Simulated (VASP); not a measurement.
Li9Nb7N16 (a cell with a defect), 32 atoms in the cell. The cell holds a defect, 32 atoms: a = 8.433 Å, b = 9.507 Å, c = 7.371 Å, α = 58.32°, β = 73.61°, γ = 48.06°. 

```yaml
Program: VASP 6.6.1
Task: single point
Functional: PBEsol
Potentials_or_basis: VASP PAW PBE potentials, release 64 (Li_sv, Nb_sv, N)
Cutoff: 520 eV
k_mesh: 2 × 2 × 2, shifted
Occupations: fermi-dirac, width 0.01 eV
Spin: no spin polarisation
Dipole_correction: no
Further_INCAR_settings: LREAL = Auto; ALGO = Normal; EDIFF = 1e-06; NBANDS = 121
```

Potentials or basis: VASP PAW PBE potentials, release 64 (Li_sv, Nb_sv, N).

Launch:

```sh
$ cat potpaw_PBE.64/Li_sv/POTCAR potpaw_PBE.64/Nb_sv/POTCAR potpaw_PBE.64/N/POTCAR > POTCAR
$ mpirun -np 1 vasp_std > vasp.out
```

Hardware: 1 thread of Intel(R) Xeon(R) Platinum 8259CL CPU @ 2.50GHz (Skylake/Cascade Lake), with other jobs on the host.

**Question.** Estimate the wall time of this run.

**Answer.** Wall time 50 min on 1 thread of Intel(R) Xeon(R) Platinum 8259CL CPU @ 2.50GHz (Skylake/Cascade Lake), with other jobs on the host, peak memory 0.83 GiB. Counts: scf iterations 20, k points 16.
